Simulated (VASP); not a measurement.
# VN2 (I4/mcm) in VASP: single point with PBE+U

Aim: the single point of VN2 with PBE+U.

Program: VASP 6.6.1. These are calculated values, not measurements. Logs are shortened: lines on timing, memory, paths and dates and some standing lists are left out, and cuts for length are marked.

## (1) The cell of the first run

Symmetry: I4/mcm, No. 140, tetragonal system. Conventional cell: a = 4.301 Å, b = 4.301 Å, c = 4.983 Å, α = 90.00°, β = 90.00°, γ = 90.00°. V (site symmetry 422) has 8 N at 2.13 Å and 2 V at 2.49 Å within 2.8 Å. N (site symmetry m2m) has 1 N at 1.40 Å within 1.9 Å.

## (2) Single point, PBE+U, collinear spin, ferromagnetic start

File INCAR:

```
SYSTEM = VN2
PREC = Accurate ; ENCUT = 520
EDIFF = 1E-7 ; ISMEAR = -1
SIGMA = 0.02 ; LREAL = .FALSE.
LASPH = .TRUE. ; NELM = 150
ALGO = Normal ; ISIF = 2
LWAVE = .FALSE. ; LCHARG = .TRUE.
ISPIN = 2 ; MAGMOM = 2 2 0 0 0 0
LORBIT = 11 ; LMAXMIX = 4
LDAU = .TRUE. ; LDAUTYPE = 2
LDAUL = 2 -1 ; LDAUU = 3.25 0
LDAUJ = 0 0 ; LDAUPRINT = 1
GGA = PE ; LELF = .TRUE.
LVHAR = .TRUE. ; NBANDS = 36
```

File KPOINTS:

```
regular mesh
0
G
  8 8 8
  0 0 0
```

File POSCAR:

```
VN2
1.0
   -2.1507500000      2.1507500000      2.4913500000
    2.1507500000     -2.1507500000      2.4913500000
    2.1507500000      2.1507500000     -2.4913500000
V N
2 4
Direct
    0.7500000000      0.7500000000      0.0000000000
    0.2500000000      0.2500000000      0.0000000000
    0.3849000000      0.1151000000      0.5000000000
    0.8849000000      0.3849000000      0.2698000000
    0.6151000000      0.8849000000      0.5000000000
    0.1151000000      0.6151000000      0.7302000000
```

Potentials or basis: VASP PAW PBE potentials, release 64 (V_sv, N).

Run with:

```bash
$ cat potpaw_PBE.64/V_sv/POTCAR potpaw_PBE.64/N/POTCAR > POTCAR
$ mpirun -np 1 vasp_std > vasp.out
```

OUTCAR:

```text
SYSTEM = VN2
   PREC = Accurate
   ENCUT = 520
   EDIFF = 1E-7
   ISMEAR = -1
   LREAL = .FALSE.
   LASPH = .TRUE.
   NELM = 150
   ISIF = 2
   ISPIN = 2
   LORBIT = 11
   GGA = PE

 ion  position               nearest neighbor table
   1  0.750  0.750  0.000-   4 2.13   3 2.13   5 2.13   6 2.13   5 2.13   3 2.13   6 2.13   4 2.13
                             2 2.49   2 2.49
   2  0.250  0.250  0.000-   4 2.13   3 2.13   5 2.13   6 2.13   3 2.13   6 2.13   5 2.13   4 2.13
                             1 2.49   1 2.49
   3  0.385  0.115  0.500-   5 1.40   2 2.13   1 2.13   2 2.13   1 2.13
   4  0.885  0.385  0.270-   6 1.40   2 2.13   1 2.13   1 2.13   2 2.13
   5  0.615  0.885  0.500-   3 1.40   1 2.13   2 2.13   1 2.13   2 2.13
   6  0.115  0.615  0.730-   4 1.40   2 2.13   1 2.13   2 2.13   1 2.13

  LATTYP: Found a body centered tetragonal cell.
 ALAT       =     4.3015000000
 C/A-ratio  =     1.1583633616

  Lattice vectors:

 A1 = (  -2.1507500000,   2.1507500000,   2.4913500000)
 A2 = (   2.1507500000,  -2.1507500000,   2.4913500000)
 A3 = (   2.1507500000,   2.1507500000,  -2.4913500000)

Analysis of symmetry for initial positions (statically):
=====================================================================
 Subroutine PRICEL returns:
 Original cell was already a primitive cell.

 Routine SETGRP: Setting up the symmetry group for a
 body centered tetragonal supercell.

 Subroutine GETGRP returns: Found 16 space group operations
 (whereof  8 operations were pure point group operations)
 out of a pool of 16 trial point group operations.

The static configuration has the point symmetry C_4h.
 The point group associated with its full space group is D_4h.

Analysis of symmetry for dynamics (positions and initial velocities):
=====================================================================
 Subroutine PRICEL returns:
 Original cell was already a primitive cell.

 Routine SETGRP: Setting up the symmetry group for a
 body centered tetragonal supercell.

 Subroutine GETGRP returns: Found 16 space group operations
 (whereof  8 operations were pure point group operations)
 out of a pool of 16 trial point group operations.

The dynamic configuration has the point symmetry C_4h.
 The point group associated with its full space group is D_4h.

Analysis of structural, dynamic, and magnetic symmetry:
=====================================================================
 Subroutine PRICEL returns:
 Original cell was already a primitive cell.

 Routine SETGRP: Setting up the symmetry group for a
 body centered tetragonal supercell.

 Subroutine GETGRP returns: Found 16 space group operations
 (whereof  8 operations were pure point group operations)
 out of a pool of 16 trial point group operations.

The overall configuration has the point symmetry C_4h.
 The point group associated with its full space group is D_4h.

 Subroutine INISYM returns: Found 16 space group operations
 (whereof  8 operations are pure point group operations),
 and found     1 'primitive' translations

----------------------------------------------------------------------------------------

                                     Primitive cell

  volume of cell :      46.0972

  direct lattice vectors                    reciprocal lattice vectors
    -2.150750000  2.150750000  2.491350000     0.000000000  0.232477043  0.200694403
     2.150750000 -2.150750000  2.491350000     0.232477043  0.000000000  0.200694403
     2.150750000  2.150750000 -2.491350000     0.232477043  0.232477043  0.000000000

  length of vectors
     3.931701406  3.931701406  3.931701406     0.307121830  0.307121830  0.328772187

  position of ions in fractional coordinates (direct lattice)
     0.750000000  0.750000000  0.000000000
     0.250000000  0.250000000  0.000000000
     0.384900000  0.115100000  0.500000000
     0.884900000  0.384900000  0.269800000
     0.615100000  0.884900000  0.500000000
     0.115100000  0.615100000  0.730200000

  ion indices of the primitive-cell ions
   primitive index   ion index
                 1           1
                 2           2
                 3           3
[... 107 lines left out ...]
   IVDW    =     0    specifies the selected vdW correction
   LEPSILON=     F    determine dielectric tensor
   LRPA    =     F    only Hartree local field effects (RPA)
 spin polarized calculation
  energy-cutoff  :      520.00
  volume of cell :       46.10
 maximum number of plane-waves:      1268
 NGX is ok and might be reduce to    30
   NGX = 15   NGY = 15   NGZ = 15

 number of electron      46.0000009 magnetization       0.0003989

atom =   1  type =  1  l = 2

 onsite density matrix

spin component  1

  0.2014  0.0000  0.0000  0.0000 -0.0000
  0.0000  0.2533 -0.0000  0.0000 -0.0000
  0.0000 -0.0000  0.4968 -0.0000 -0.0000
  0.0000  0.0000 -0.0000  0.2533 -0.0000
 -0.0000 -0.0000 -0.0000 -0.0000  0.3244

spin component  2

  0.2014  0.0000  0.0000  0.0000 -0.0000
  0.0000  0.2533 -0.0000  0.0000 -0.0000
  0.0000 -0.0000  0.4968 -0.0000 -0.0000
  0.0000  0.0000 -0.0000  0.2533 -0.0000
 -0.0000 -0.0000 -0.0000 -0.0000  0.3245

 occupancies and eigenvectors

  o =  0.2014  v =  1.0000  0.0000  0.0000  0.0000  0.0000  0.0000  0.0000  0.0000  0.0000  0.0000      0.0000  0.0000  0.0000  0.0000  0.0000  0.0000  0.0000  0.0000  0.0000  0.0000
  o =  0.2014  v =  0.0000  0.0000  0.0000  0.0000  0.0000  1.0000  0.0000  0.0000  0.0000  0.0000      0.0000  0.0000  0.0000  0.0000  0.0000  0.0000  0.0000  0.0000  0.0000  0.0000
  o =  0.2533  v =  0.0000 -0.1330  0.0000 -0.9911  0.0000  0.0000  0.0000  0.0000  0.0000  0.0000      0.0000  0.0000  0.0000  0.0000  0.0000  0.0000  0.0000  0.0000  0.0000  0.0000
  o =  0.2533  v =  0.0000  0.9911 -0.0000 -0.1330  0.0000  0.0000  0.0000  0.0000  0.0000  0.0000      0.0000  0.0000  0.0000  0.0000  0.0000  0.0000  0.0000  0.0000  0.0000  0.0000
  o =  0.2533  v =  0.0000  0.0000  0.0000  0.0000  0.0000  0.0000 -0.8496 -0.0000 -0.5274 -0.0000      0.0000  0.0000  0.0000  0.0000  0.0000  0.0000  0.0000  0.0000  0.0000  0.0000
  o =  0.2533  v =  0.0000  0.0000  0.0000  0.0000  0.0000  0.0000  0.5274  0.0000 -0.8496  0.0000      0.0000  0.0000  0.0000  0.0000  0.0000  0.0000  0.0000  0.0000  0.0000  0.0000
  o =  0.3244  v =  0.0000 -0.0000  0.0000  0.0000  1.0000  0.0000  0.0000  0.0000  0.0000  0.0000      0.0000  0.0000  0.0000  0.0000  0.0000  0.0000  0.0000  0.0000  0.0000  0.0000
  o =  0.3245  v =  0.0000  0.0000  0.0000  0.0000  0.0000  0.0000 -0.0000  0.0000  0.0000  1.0000      0.0000  0.0000  0.0000  0.0000  0.0000  0.0000  0.0000  0.0000  0.0000  0.0000
  o =  0.4968  v =  0.0000  0.0000  1.0000  0.0000 -0.0000  0.0000  0.0000  0.0000  0.0000  0.0000      0.0000  0.0000  0.0000  0.0000  0.0000  0.0000  0.0000  0.0000  0.0000  0.0000
  o =  0.4968  v =  0.0000  0.0000  0.0000  0.0000  0.0000  0.0000 -0.0000  1.0000 -0.0000 -0.0000      0.0000  0.0000  0.0000  0.0000  0.0000  0.0000  0.0000  0.0000  0.0000  0.0000

atom =   2  type =  1  l = 2

 onsite density matrix

spin component  1

  0.2014 -0.0000  0.0000 -0.0000 -0.0000
 -0.0000  0.2533 -0.0000  0.0000  0.0000
  0.0000 -0.0000  0.4968 -0.0000 -0.0000
 -0.0000  0.0000 -0.0000  0.2533 -0.0000
 -0.0000  0.0000 -0.0000 -0.0000  0.3244

spin component  2

  0.2014 -0.0000  0.0000 -0.0000 -0.0000
 -0.0000  0.2533 -0.0000  0.0000  0.0000
  0.0000 -0.0000  0.4968 -0.0000 -0.0000
 -0.0000  0.0000 -0.0000  0.2533 -0.0000
 -0.0000  0.0000 -0.0000 -0.0000  0.3245

 occupancies and eigenvectors

  o =  0.2014  v =  1.0000  0.0000  0.0000  0.0000  0.0000  0.0000  0.0000  0.0000  0.0000  0.0000      0.0000  0.0000  0.0000  0.0000  0.0000  0.0000  0.0000  0.0000  0.0000  0.0000
  o =  0.2014  v =  0.0000  0.0000  0.0000  0.0000  0.0000  1.0000  0.0000  0.0000  0.0000  0.0000      0.0000  0.0000  0.0000  0.0000  0.0000  0.0000  0.0000  0.0000  0.0000  0.0000
  o =  0.2533  v =  0.0000 -0.9998  0.0000  0.0223 -0.0000  0.0000  0.0000  0.0000  0.0000  0.0000      0.0000  0.0000  0.0000  0.0000  0.0000  0.0000  0.0000  0.0000  0.0000  0.0000
  o =  0.2533  v =  0.0000  0.0223 -0.0000  0.9998 -0.0000  0.0000  0.0000  0.0000  0.0000  0.0000      0.0000  0.0000  0.0000  0.0000  0.0000  0.0000  0.0000  0.0000  0.0000  0.0000
  o =  0.2533  v =  0.0000  0.0000  0.0000  0.0000  0.0000  0.0000 -0.9993 -0.0000 -0.0381 -0.0000      0.0000  0.0000  0.0000  0.0000  0.0000  0.0000  0.0000  0.0000  0.0000  0.0000
  o =  0.2533  v =  0.0000  0.0000  0.0000  0.0000  0.0000  0.0000 -0.0381 -0.0000  0.9993 -0.0000      0.0000  0.0000  0.0000  0.0000  0.0000  0.0000  0.0000  0.0000  0.0000  0.0000
  o =  0.3244  v =  0.0000  0.0000 -0.0000 -0.0000 -1.0000  0.0000  0.0000  0.0000  0.0000  0.0000      0.0000  0.0000  0.0000  0.0000  0.0000  0.0000  0.0000  0.0000  0.0000  0.0000
  o =  0.3245  v =  0.0000  0.0000  0.0000  0.0000  0.0000  0.0000  0.0000 -0.0000 -0.0000 -1.0000      0.0000  0.0000  0.0000  0.0000  0.0000  0.0000  0.0000  0.0000  0.0000  0.0000
  o =  0.4968  v =  0.0000 -0.0000 -1.0000 -0.0000  0.0000  0.0000  0.0000  0.0000  0.0000  0.0000      0.0000  0.0000  0.0000  0.0000  0.0000  0.0000  0.0000  0.0000  0.0000  0.0000
  o =  0.4968  v =  0.0000  0.0000  0.0000  0.0000  0.0000  0.0000 -0.0000 -1.0000 -0.0000  0.0000      0.0000  0.0000  0.0000  0.0000  0.0000  0.0000  0.0000  0.0000  0.0000  0.0000

 number of electron      46.0000009 magnetization      -0.0001605

 Free energy of the ion-electron system (eV)
  ---------------------------------------------------
  ext. energy  EPLUGINS =         0.00000000
  ---------------------------------------------------
  free energy    TOTEN  =       -46.65341362 eV

  energy without entropy =      -46.65161673  energy(sigma->0) =      -46.65251517

 E-fermi :  11.5614     XC(G=0): -13.6689

 val. band max:       11.5574159585   @ k =  -0.3750   0.5000   0.3750
 cond. band min:      11.5804039202   @ k =   0.5000   0.5000   0.5000
 fundamental gap:      0.0229879617
 Fermi energy:        11.5613754111

 spin component 1

 k-point     1 :       0.0000    0.0000    0.0000
  band No.  band energies     occupation
      1     -54.5796      1.00000
      2     -54.4217      1.00000
      3     -28.5282      1.00000
      4     -28.4652      1.00000
      5     -28.4652      1.00000
      6     -28.4552      1.00000
[... 1817 lines left out ...]
     34      19.9389      0.00000
     35      22.5411      0.00000

 [... further k-points ...]

 [bands above 35 left out]

------------------------ aborting loop because EDIFF is reached ----------------------------------------

  FORCE on cell =-STRESS in cart. coord.  units (eV):
  Direction    XX          YY          ZZ          XY          YZ          ZX
  --------------------------------------------------------------------------------------
  -------------------------------------------------------------------------------------
  Total        2.5496131      2.5496131      0.5747954      0.0000000     -0.0000000      0.0000000
  in kB       88.6156160     88.6156160     19.9778730      0.0000000     -0.0000000      0.0000000
  external PRESSURE =      65.7363683 kB  Pullay stress =       0.0000000 kB

 VOLUME and BASIS-vectors are now :
 -----------------------------------------------------------------------------
  energy-cutoff  :      520.00
  volume of cell :       46.10
      direct lattice vectors                 reciprocal lattice vectors
    -2.150750000  2.150750000  2.491350000     0.000000000  0.232477043  0.200694403
     2.150750000 -2.150750000  2.491350000     0.232477043  0.000000000  0.200694403
     2.150750000  2.150750000 -2.491350000     0.232477043  0.232477043  0.000000000

 POSITION                                       TOTAL-FORCE (eV/Angst)
 -----------------------------------------------------------------------------------
      0.00000      0.00000      3.73703         0.000000     -0.000000      0.000000
      0.00000      0.00000      1.24568         0.000000     -0.000000      0.000000
      0.49510      1.65565      0.00000        -0.331009      0.331009      0.000000
     -0.49510      1.65565      2.49135         0.331009      0.331009      0.000000
      1.65565      0.49510      2.49135         0.331009     -0.331009      0.000000
      2.64585      0.49510      0.00000        -0.331009     -0.331009     -0.000000
 -----------------------------------------------------------------------------------
    total drift:                                0.000000      0.000000     -0.000000

  FREE ENERGIE OF THE ION-ELECTRON SYSTEM (eV)
  ---------------------------------------------------
  free  energy   TOTEN  =       -46.6534136167 eV

  energy  without entropy=      -46.6516167281  energy(sigma->0) =      -46.65251517

 total charge

# of ion       s       p       d       tot
------------------------------------------
    1        2.258   6.296   3.023  11.577
    2        2.258   6.296   3.023  11.577
    3        1.250   2.513   0.000   3.764
    4        1.250   2.513   0.000   3.764
    5        1.250   2.513   0.000   3.764
    6        1.250   2.513   0.000   3.764
--------------------------------------------------
tot          9.517  22.645   6.047  38.209

 magnetization (x)

# of ion       s       p       d       tot
------------------------------------------
    1       -0.000  -0.000  -0.000  -0.000
    2       -0.000  -0.000  -0.000  -0.000
    3        0.000   0.000   0.000   0.000
    4        0.000   0.000   0.000   0.000
    5        0.000   0.000   0.000   0.000
    6        0.000   0.000   0.000   0.000
--------------------------------------------------
tot          0.000   0.000  -0.000  -0.000
```

Wall time 4.5 min (1 thread of Intel Xeon Platinum 8259CL at 2.50GHz (Skylake/Cascade Lake), shared host); peak memory 0.28 GiB.

Results:

```yaml
Free_energy: -46.6534 eV
Pressure: 6.6 GPa
Largest_force: 0.468 eV/Å
Band_gap_on_the_k_mesh: zero (filled and empty bands overlap)
Net_moment: 0.00 μB per cell
Valence_electrons_inside_the_program's_atomic_spheres: V 11.58; N 3.76
```

Forces in eV/Å, atoms in the order of the input:
```
V    0.000  0.000  0.000
V    0.000  0.000  0.000
N   -0.331  0.331  0.000
N    0.331  0.331  0.000
N    0.331 -0.331  0.000
N   -0.331 -0.331  0.000
```

Stress tensor (GPa, compression positive):
```
8.86 0.00 0.00
0.00 8.86 0.00
0.00 0.00 2.00
```

Eigenvalues of the final occupation matrices:
```tsv
site	spin	trace	eigenvalues
site 1 d	1	1.53	0.20 0.25 0.25 0.32 0.50
site 1 d	2	1.53	0.20 0.25 0.25 0.32 0.50
site 2 d	1	1.53	0.20 0.25 0.25 0.32 0.50
site 2 d	2	1.53	0.20 0.25 0.25 0.32 0.50
```

The state reached can hang on the start; a lower one may exist.
